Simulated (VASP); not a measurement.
# CaMg in VASP: notebook

The runs below take CaMg through single point, with r2SCAN.

Everything below comes from runs of VASP 6.6.1. Logs are shortened: lines on timing, memory, paths and dates and some standing lists are left out, and cuts for length are marked.

### Step 1. The cell of the first run

It takes space group P4/mmm (No. 123, tetragonal). Conventional cell: a = 4.027 Å, b = 4.027 Å, c = 3.862 Å, α = 90.00°, β = 90.00°, γ = 90.00°. Ca (site symmetry 4/mmm) has 8 Mg at 3.44 Å and 6 Ca at 3.86 to 4.03 Å within 4.5 Å. Within 4.5 Å of Mg (site symmetry 4/mmm) lie 8 Ca at 3.44 Å and 6 Mg at 3.86 to 4.03 Å.

### Step 2. Single point, r2SCAN

POSCAR reads:

```
CaMg
1.0
    4.0273720000      0.0000000000      0.0000000000
    0.0000000000      4.0273720000      0.0000000000
    0.0000000000      0.0000000000      3.8616240000
Ca Mg
1 1
Direct
    0.0000000000      0.0000000000      0.5000000000
    0.5000000000      0.5000000000      0.0000000000
```

INCAR.step1 reads:

```
PREC = Accurate
ENCUT = 520
ISMEAR = -1
SIGMA = 0.1
LREAL = F
LASPH = T
NELM = 80
NBANDS = 13
GGA = PE
ALGO = Normal
EDIFF = 1E-4
LWAVE = T
LCHARG = F
```

INCAR.step2 reads:

```
PREC = Accurate
ENCUT = 520
EDIFF = 1E-7
ISMEAR = -1
SIGMA = 0.1
LREAL = F
LASPH = T
NELM = 80
ALGO = Normal
ISIF = 2
LWAVE = F
LCHARG = F
METAGGA = R2SCAN
LMIXTAU = T
NBANDS = 13
ISTART = 1
```

KPOINTS reads:

```
regular mesh
0
Gamma
  6 6 7
```

Potentials or basis: VASP PAW PBE potentials, release 64 (Ca_sv, Mg).

On the command line:

```bash
$ cat potpaw_PBE.64/Ca_sv/POTCAR potpaw_PBE.64/Mg/POTCAR > POTCAR
$ cp INCAR.step1 INCAR
$ mpirun -np 1 vasp_std > vasp.out
$ cp INCAR.step2 INCAR
$ mpirun -np 1 vasp_std > vasp.out
```

OUTCAR:

```text
PREC = Accurate
   ENCUT = 520
   EDIFF = 1E-7
   ISMEAR = -1
   LREAL = F
   LASPH = T
   NELM = 80
   ISIF = 2
   METAGGA = R2SCAN
   ISTART = 1

 ion  position               nearest neighbor table
   1  0.000  0.000  0.500-
   2  0.500  0.500  0.000-

  LATTYP: Found a simple tetragonal cell.
 ALAT       =     4.0273720000
 C/A-ratio  =     0.9588446262

  Lattice vectors:

 A1 = (   4.0273720000,   0.0000000000,   0.0000000000)
 A2 = (   0.0000000000,   4.0273720000,   0.0000000000)
 A3 = (   0.0000000000,   0.0000000000,   3.8616240000)

Analysis of symmetry for initial positions (statically):
=====================================================================
 Subroutine PRICEL returns:
 Original cell was already a primitive cell.

 Routine SETGRP: Setting up the symmetry group for a
 simple tetragonal supercell.

 Subroutine GETGRP returns: Found 16 space group operations
 (whereof 16 operations were pure point group operations)
 out of a pool of 16 trial point group operations.

The static configuration has the point symmetry D_4h.

Analysis of symmetry for dynamics (positions and initial velocities):
=====================================================================
 Subroutine PRICEL returns:
 Original cell was already a primitive cell.

 Routine SETGRP: Setting up the symmetry group for a
 simple tetragonal supercell.

 Subroutine GETGRP returns: Found 16 space group operations
 (whereof 16 operations were pure point group operations)
 out of a pool of 16 trial point group operations.

The dynamic configuration has the point symmetry D_4h.

 Subroutine INISYM returns: Found 16 space group operations
 (whereof 16 operations are pure point group operations),
 and found     1 'primitive' translations

----------------------------------------------------------------------------------------

                                     Primitive cell

  volume of cell :      62.6345

  direct lattice vectors                    reciprocal lattice vectors
     4.027372000  0.000000000  0.000000000     0.248300877  0.000000000  0.000000000
     0.000000000  4.027372000  0.000000000     0.000000000  0.248300877  0.000000000
     0.000000000  0.000000000  3.861624000     0.000000000  0.000000000  0.258958407

  length of vectors
     4.027372000  4.027372000  3.861624000     0.248300877  0.248300877  0.258958407

  position of ions in fractional coordinates (direct lattice)
     0.000000000  0.000000000  0.500000000
     0.500000000  0.500000000  0.000000000

  ion indices of the primitive-cell ions
[... 85 lines left out ...]
   PSTRESS=    0.0 pullay stress
   NELECT =      12.0000    total number of electrons
   NUPDOWN=      -1.0000    fix difference up-down
   EMIN   =  10.00;   EMAX   =-10.00  energy-range for DOS
   EFERMI =   0.00;   METHOD = LEGACY
   ISMEAR =    -1;   SIGMA  =   0.10  broadening in eV -4-tet -1-fermi 0-gaus
   EFERMI_NEDOS =   21; number of points for ismear=-14 and -15
   IALGO  =     38    algorithm
   IMIX   =      4    mixing-type and parameters
     AMIX     =   0.40;   BMIX     =  1.00
     AMIX_MAG =   1.60;   BMIX_MAG =  1.00
  volume/ion in A,a.u.               =      31.32       211.34
  Fermi-wavevector in a.u.,A,eV,Ry     =   0.943765  1.783458 12.118618  0.890693
  Thomas-Fermi vector in A             =   2.071505
   LORBIT       =      0    0 simple, 1 ext, 2 COOP (PROOUT), +10 PAW based schemes
   METAGGA = R2SCAN    functional components
   LHFCALC =     F    Hartree Fock is set to
   AEXX    =    0.0000 exact exchange contribution
   IVDW    =     0    specifies the selected vdW correction
   LEPSILON=     F    determine dielectric tensor
   LRPA    =     F    only Hartree local field effects (RPA)
 non-spin polarized calculation
  energy-cutoff  :      520.00
  volume of cell :       62.63
 maximum number of plane-waves:      1706
 NGX is ok and might be reduce to    30
   NGX = 15   NGY = 15   NGZ = 15

 number of electron      12.0000000 magnetization

 Free energy of the ion-electron system (eV)
  ---------------------------------------------------
  ext. energy  EPLUGINS =         0.00000000
  ---------------------------------------------------
  free energy    TOTEN  =       -11.36003860 eV

  energy without entropy =      -11.31282604  energy(sigma->0) =      -11.33643232

 E-fermi :   2.1676     XC(G=0):  -8.6572

 val. band max:        2.1445804710   @ k =   0.3333   0.3333   0.2857
 cond. band min:       2.2078313036   @ k =   0.1667   0.1667   0.2857
 fundamental gap:      0.0632508326
 Fermi energy:         2.1676283377

 k-point     1 :       0.0000    0.0000    0.0000
  band No.  band energies     occupation
      1     -41.1008      2.00000
      2     -21.1952      2.00000
      3     -21.1952      2.00000
      4     -21.1932      2.00000
      5      -3.2760      2.00000
      6       3.3206      0.00002
      7       3.4265      0.00001
      8       6.1633      0.00000
      9       6.1633      0.00000
     10       6.3178      0.00000
     11       6.4786      0.00000
     12       6.4786      0.00000
     13       7.0094      0.00000
[... 354 lines left out ...]
  band No.  band energies     occupation
      1     -41.0938      2.00000
      2     -21.2511      2.00000
      3     -21.2436      2.00000
      4     -21.1843      2.00000
      5      -0.4329      2.00000
      6       0.5015      2.00000
      7       3.0942      0.00019
      8       3.9845      0.00000
      9       5.0177      0.00000
     10       5.6357      0.00000
     11       7.1150      0.00000
     12       7.8986      0.00000
     13       8.5604      0.00000

 [... further k-points ...]

------------------------ aborting loop because EDIFF is reached ----------------------------------------

  FORCE on cell =-STRESS in cart. coord.  units (eV):
  Direction    XX          YY          ZZ          XY          YZ          ZX
  --------------------------------------------------------------------------------------
  -------------------------------------------------------------------------------------
  Total       -0.0128862     -0.0128862      0.1066639      0.0000000      0.0000000     -0.0000000
  in kB       -0.3296253     -0.3296253      2.7284406      0.0000000      0.0000000     -0.0000000
  external PRESSURE =       0.6897300 kB  Pullay stress =       0.0000000 kB

 VOLUME and BASIS-vectors are now :
 -----------------------------------------------------------------------------
  energy-cutoff  :      520.00
  volume of cell :       62.63
      direct lattice vectors                 reciprocal lattice vectors
     4.027372000  0.000000000  0.000000000     0.248300877  0.000000000  0.000000000
     0.000000000  4.027372000  0.000000000     0.000000000  0.248300877  0.000000000
     0.000000000  0.000000000  3.861624000     0.000000000  0.000000000  0.258958407

 POSITION                                       TOTAL-FORCE (eV/Angst)
 -----------------------------------------------------------------------------------
      0.00000      0.00000      1.93081         0.000000      0.000000      0.000000
      2.01369      2.01369      0.00000         0.000000      0.000000      0.000000
 -----------------------------------------------------------------------------------
    total drift:                                0.000000      0.000000      0.000000

  FREE ENERGIE OF THE ION-ELECTRON SYSTEM (eV)
  ---------------------------------------------------
  free  energy   TOTEN  =       -11.3600386030 eV

  energy  without entropy=      -11.3128260420  energy(sigma->0) =      -11.33643232
```

OUTCAR.step1:

```text
PREC = Accurate
   ENCUT = 520
   ISMEAR = -1
   LREAL = F
   LASPH = T
   NELM = 80
[... 604 lines left out ...]
 -----------------------------------------------------------------------------------
      0.00000      0.00000      1.93081         0.000000      0.000000      0.000000
      2.01369      2.01369      0.00000         0.000000      0.000000      0.000000
 -----------------------------------------------------------------------------------
    total drift:                                0.000000     -0.000000      0.000000

  FREE ENERGIE OF THE ION-ELECTRON SYSTEM (eV)
  ---------------------------------------------------
  free  energy   TOTEN  =        -3.6307477935 eV

  energy  without entropy=       -3.5776678318  energy(sigma->0) =       -3.60420781
```

It took 65 s on 1 thread of Intel Xeon Platinum 8488C (Sapphire Rapids), shared host; peak memory 0.19 GiB.

Results:

```yaml
Free_energy: -11.3600 eV
Pressure: 0.1 GPa
Band_gap_on_the_k_mesh: zero (bands 6 and 7 overlap by 1.70 eV)
```

Stress tensor (GPa, compression positive):
```
-0.03  0.00  0.00
 0.00 -0.03  0.00
 0.00  0.00  0.27
```

Caveat: the PAW data sets were made with another functional, which shifts forces and pressure a little.

### Step 3. Single point, r2SCAN

Edit POSCAR of step 2 so:

```diff
@@ -9,2 +9,2 @@
     0.0000000000      0.0000000000      0.5000000000
-    0.5000000000      0.5000000000      0.0000000000
+    0.4950339825      0.5000000000      0.0000000000
```

INCAR.step1 reads:

```
ALGO     = Normal         # electronic algorithm
EDIFF    = 1E-4           # SCF threshold, eV
ENCUT    = 520            # plane-wave cutoff, eV
GGA      = PE             # functional
ISMEAR   = -1             # smearing method
LASPH    = True           # aspherical terms in the spheres
LCHARG   = False          # write CHGCAR
LREAL    = False          # projectors in reciprocal space
LWAVE    = True           # write WAVECAR
NBANDS   = 13             # bands
NELM     = 100            # most SCF steps
PREC     = Accurate       # precision mode
SIGMA    = 0.1            # smearing width, eV
```

INCAR.step2 reads:

```
ALGO     = Normal         # electronic algorithm
EDIFF    = 1E-6           # SCF threshold, eV
ENCUT    = 520            # plane-wave cutoff, eV
ISIF     = 2              # what is computed and relaxed
ISMEAR   = -1             # smearing method
ISTART   = 1            
LASPH    = True           # aspherical terms in the spheres
LCHARG   = False          # write CHGCAR
LMIXTAU  = True         
LREAL    = False          # projectors in reciprocal space
LWAVE    = False          # write WAVECAR
METAGGA  = R2SCAN         # meta-GGA
NBANDS   = 13             # bands
NELM     = 100            # most SCF steps
PREC     = Accurate       # precision mode
SIGMA    = 0.1            # smearing width, eV
```

KPOINTS reads:

```
k-points
0
Gamma
  6 6 7
```

Potentials or basis: VASP PAW PBE potentials, release 64 (Ca_sv, Mg).

On the command line:

```bash
$ cat potpaw_PBE.64/Ca_sv/POTCAR potpaw_PBE.64/Mg/POTCAR > POTCAR
$ cp INCAR.step1 INCAR
$ mpirun -np 1 vasp_std > vasp.out
$ cp INCAR.step2 INCAR
$ mpirun -np 1 vasp_std > vasp.out
```

Wall time 85 s (1 thread of Intel Xeon Platinum 8488C (Sapphire Rapids), shared host); peak memory 0.21 GiB.

Results (log left out):

| Property | Result |
| --- | --- |
| Free energy | -11.3595 eV |
| Pressure | 0.1 GPa |
| Largest force | 0.049 eV/Å |
| Band gap on the k mesh | zero (bands 6 and 7 overlap by 1.70 eV) |

Forces in eV/Å, atoms in the order of the input:
```
Ca  -0.049  0.000  0.000
Mg   0.049  0.000  0.000
```

Stress tensor (GPa, compression positive):
```
-0.04  0.00  0.00
 0.00 -0.04  0.00
 0.00  0.00  0.27
```

Levels at points of the mesh, in eV from the Fermi level:
```csv
k point,band 4,band 5,band 6,band 7,band 8,band 9
"(0.00, 0.00, 0.00)",-23.36,-5.44,1.15,1.26,3.99,4.00
"(0.50, 0.00, 0.00)",-23.36,-3.21,-2.61,2.03,2.45,2.88
"(0.00, 0.50, 0.00)",-23.36,-3.21,-2.61,2.03,2.45,2.88
"(0.50, 0.50, 0.00)",-23.35,-2.00,-0.54,-0.54,0.37,3.40
```

Caveat: the PAW data sets were made with another functional, which shifts forces and pressure a little.

### Step 4. Single point, r2SCAN

Edit POSCAR of step 3 so:

```diff
@@ -9,2 +9,2 @@
     0.0000000000      0.0000000000      0.5000000000
-    0.4950339825      0.5000000000      0.0000000000
+    0.4975169912      0.5000000000      0.0000000000
```

INCAR.step1 reads:

```
SYSTEM = CaMg
ALGO = Normal
EDIFF = 1E-4
ENCUT = 520
GGA = PE
ISMEAR = -1
LASPH = .True.
LCHARG = .False.
LREAL = .False.
LWAVE = .True.
NBANDS = 13
NELM = 80
PREC = Accurate
SIGMA = 0.1
```

INCAR.step2 reads:

```
SYSTEM = CaMg
ALGO = Normal
EDIFF = 1E-7
ENCUT = 520
ISIF = 2
ISMEAR = -1
ISTART = 1
LASPH = .True.
LCHARG = .False.
LMIXTAU = .True.
LREAL = .False.
LWAVE = .False.
METAGGA = R2SCAN
NBANDS = 13
NELM = 80
PREC = Accurate
SIGMA = 0.1
```

KPOINTS reads:

```
k-points
0
Gamma
  6 6 7
  0 0 0
```

On the command line:

```bash
$ cat potpaw_PBE.64/Ca_sv/POTCAR potpaw_PBE.64/Mg/POTCAR > POTCAR
$ cp INCAR.step1 INCAR
$ mpirun -np 1 vasp_std > vasp.out
$ cp INCAR.step2 INCAR
$ mpirun -np 1 vasp_std > vasp.out
```

Wall time 98 s (1 thread of Intel Xeon Platinum 8488C (Sapphire Rapids), shared host); peak memory 0.21 GiB.

The run converged. Its results:

```
Free energy            : -11.3599 eV
Pressure               : 0.1 GPa
Largest force          : 0.025 eV/Å
Band gap on the k mesh : zero (bands 6 and 7 overlap by 1.70 eV)
```

Forces on the atoms (eV/Å):
```
Ca  -0.025  0.000  0.000
Mg   0.025  0.000  0.000
```

Stress tensor (GPa, compression positive):
```
-0.03  0.00  0.00
 0.00 -0.03  0.00
 0.00  0.00  0.27
```

Levels at points of the mesh, in eV from the Fermi level:
```tsv
k point	band 4	band 5	band 6	band 7	band 8	band 9
(0.00, 0.00, 0.00)	-23.36	-5.44	1.15	1.26	4.00	4.00
(0.50, 0.00, 0.00)	-23.36	-3.21	-2.61	2.03	2.45	2.88
(0.00, 0.50, 0.00)	-23.36	-3.21	-2.61	2.03	2.45	2.88
(0.50, 0.50, 0.00)	-23.35	-2.00	-0.54	-0.54	0.37	3.40
```

Caveat: the PAW data sets were made with another functional, which shifts forces and pressure a little.

### Step 5. Single point, r2SCAN

Edit POSCAR of step 4 so:

```diff
@@ -9,2 +9,2 @@
     0.0000000000      0.0000000000      0.5000000000
-    0.4975169912      0.5000000000      0.0000000000
+    0.5024830088      0.5000000000      0.0000000000
```

INCAR.step1 reads:

```
ALGO = Normal
EDIFF = 1E-4
ENCUT = 520
GGA = PE
ISMEAR = -1
LASPH = True
LCHARG = False
LREAL = False
LWAVE = True
NBANDS = 13
NELM = 100
PREC = Accurate
SIGMA = 0.1
```

INCAR.step2 reads:

```
ALGO = Normal
EDIFF = 1E-7
ENCUT = 520
ISIF = 2
ISMEAR = -1
ISTART = 1
LASPH = True
LCHARG = True
LELF = True
LMIXTAU = True
LREAL = False
LVHAR = True
LWAVE = False
METAGGA = R2SCAN
NBANDS = 13
NELM = 100
PREC = Accurate
SIGMA = 0.1
```

KPOINTS reads:

```
k-points
0
Gamma
  6 6 7
```

On the command line:

```bash
$ cat potpaw_PBE.64/Ca_sv/POTCAR potpaw_PBE.64/Mg/POTCAR > POTCAR
$ cp INCAR.step1 INCAR
$ mpirun -np 1 vasp_std > vasp.out
$ cp INCAR.step2 INCAR
$ mpirun -np 1 vasp_std > vasp.out
```

Wall time 100 s (1 thread of Intel Xeon Platinum 8488C (Sapphire Rapids), shared host); peak memory 0.21 GiB.

It converged, with:

| Quantity | Value |
| --- | --- |
| Free energy | -11.3599 eV |
| Pressure | 0.1 GPa |
| Largest force | 0.025 eV/Å |
| Band gap on the k mesh | zero (bands 6 and 7 overlap by 1.70 eV) |

Forces on the atoms (eV/Å):
```
Ca   0.025  0.000  0.000
Mg  -0.025  0.000  0.000
```

Stress tensor (GPa, compression positive):
```
-0.03  0.00  0.00
 0.00 -0.03  0.00
 0.00  0.00  0.27
```

Levels at points of the mesh, in eV from the Fermi level:
```csv
k point,band 3,band 4,band 5,band 6,band 7,band 8,band 9,band 10
"(0.00, 0.00, 0.00)",-23.36,-23.36,-5.44,1.15,1.26,4.00,4.00,4.15
"(0.50, 0.00, 0.00)",-23.36,-23.36,-3.21,-2.61,2.03,2.45,2.88,4.47
"(0.00, 0.50, 0.00)",-23.36,-23.36,-3.21,-2.61,2.03,2.45,2.88,4.47
"(0.50, 0.50, 0.00)",-23.42,-23.35,-2.00,-0.54,-0.54,0.37,3.40,3.40
```

Caveat: the PAW data sets were made with another functional, which shifts forces and pressure a little.

(Continued in part 2 of 2.)
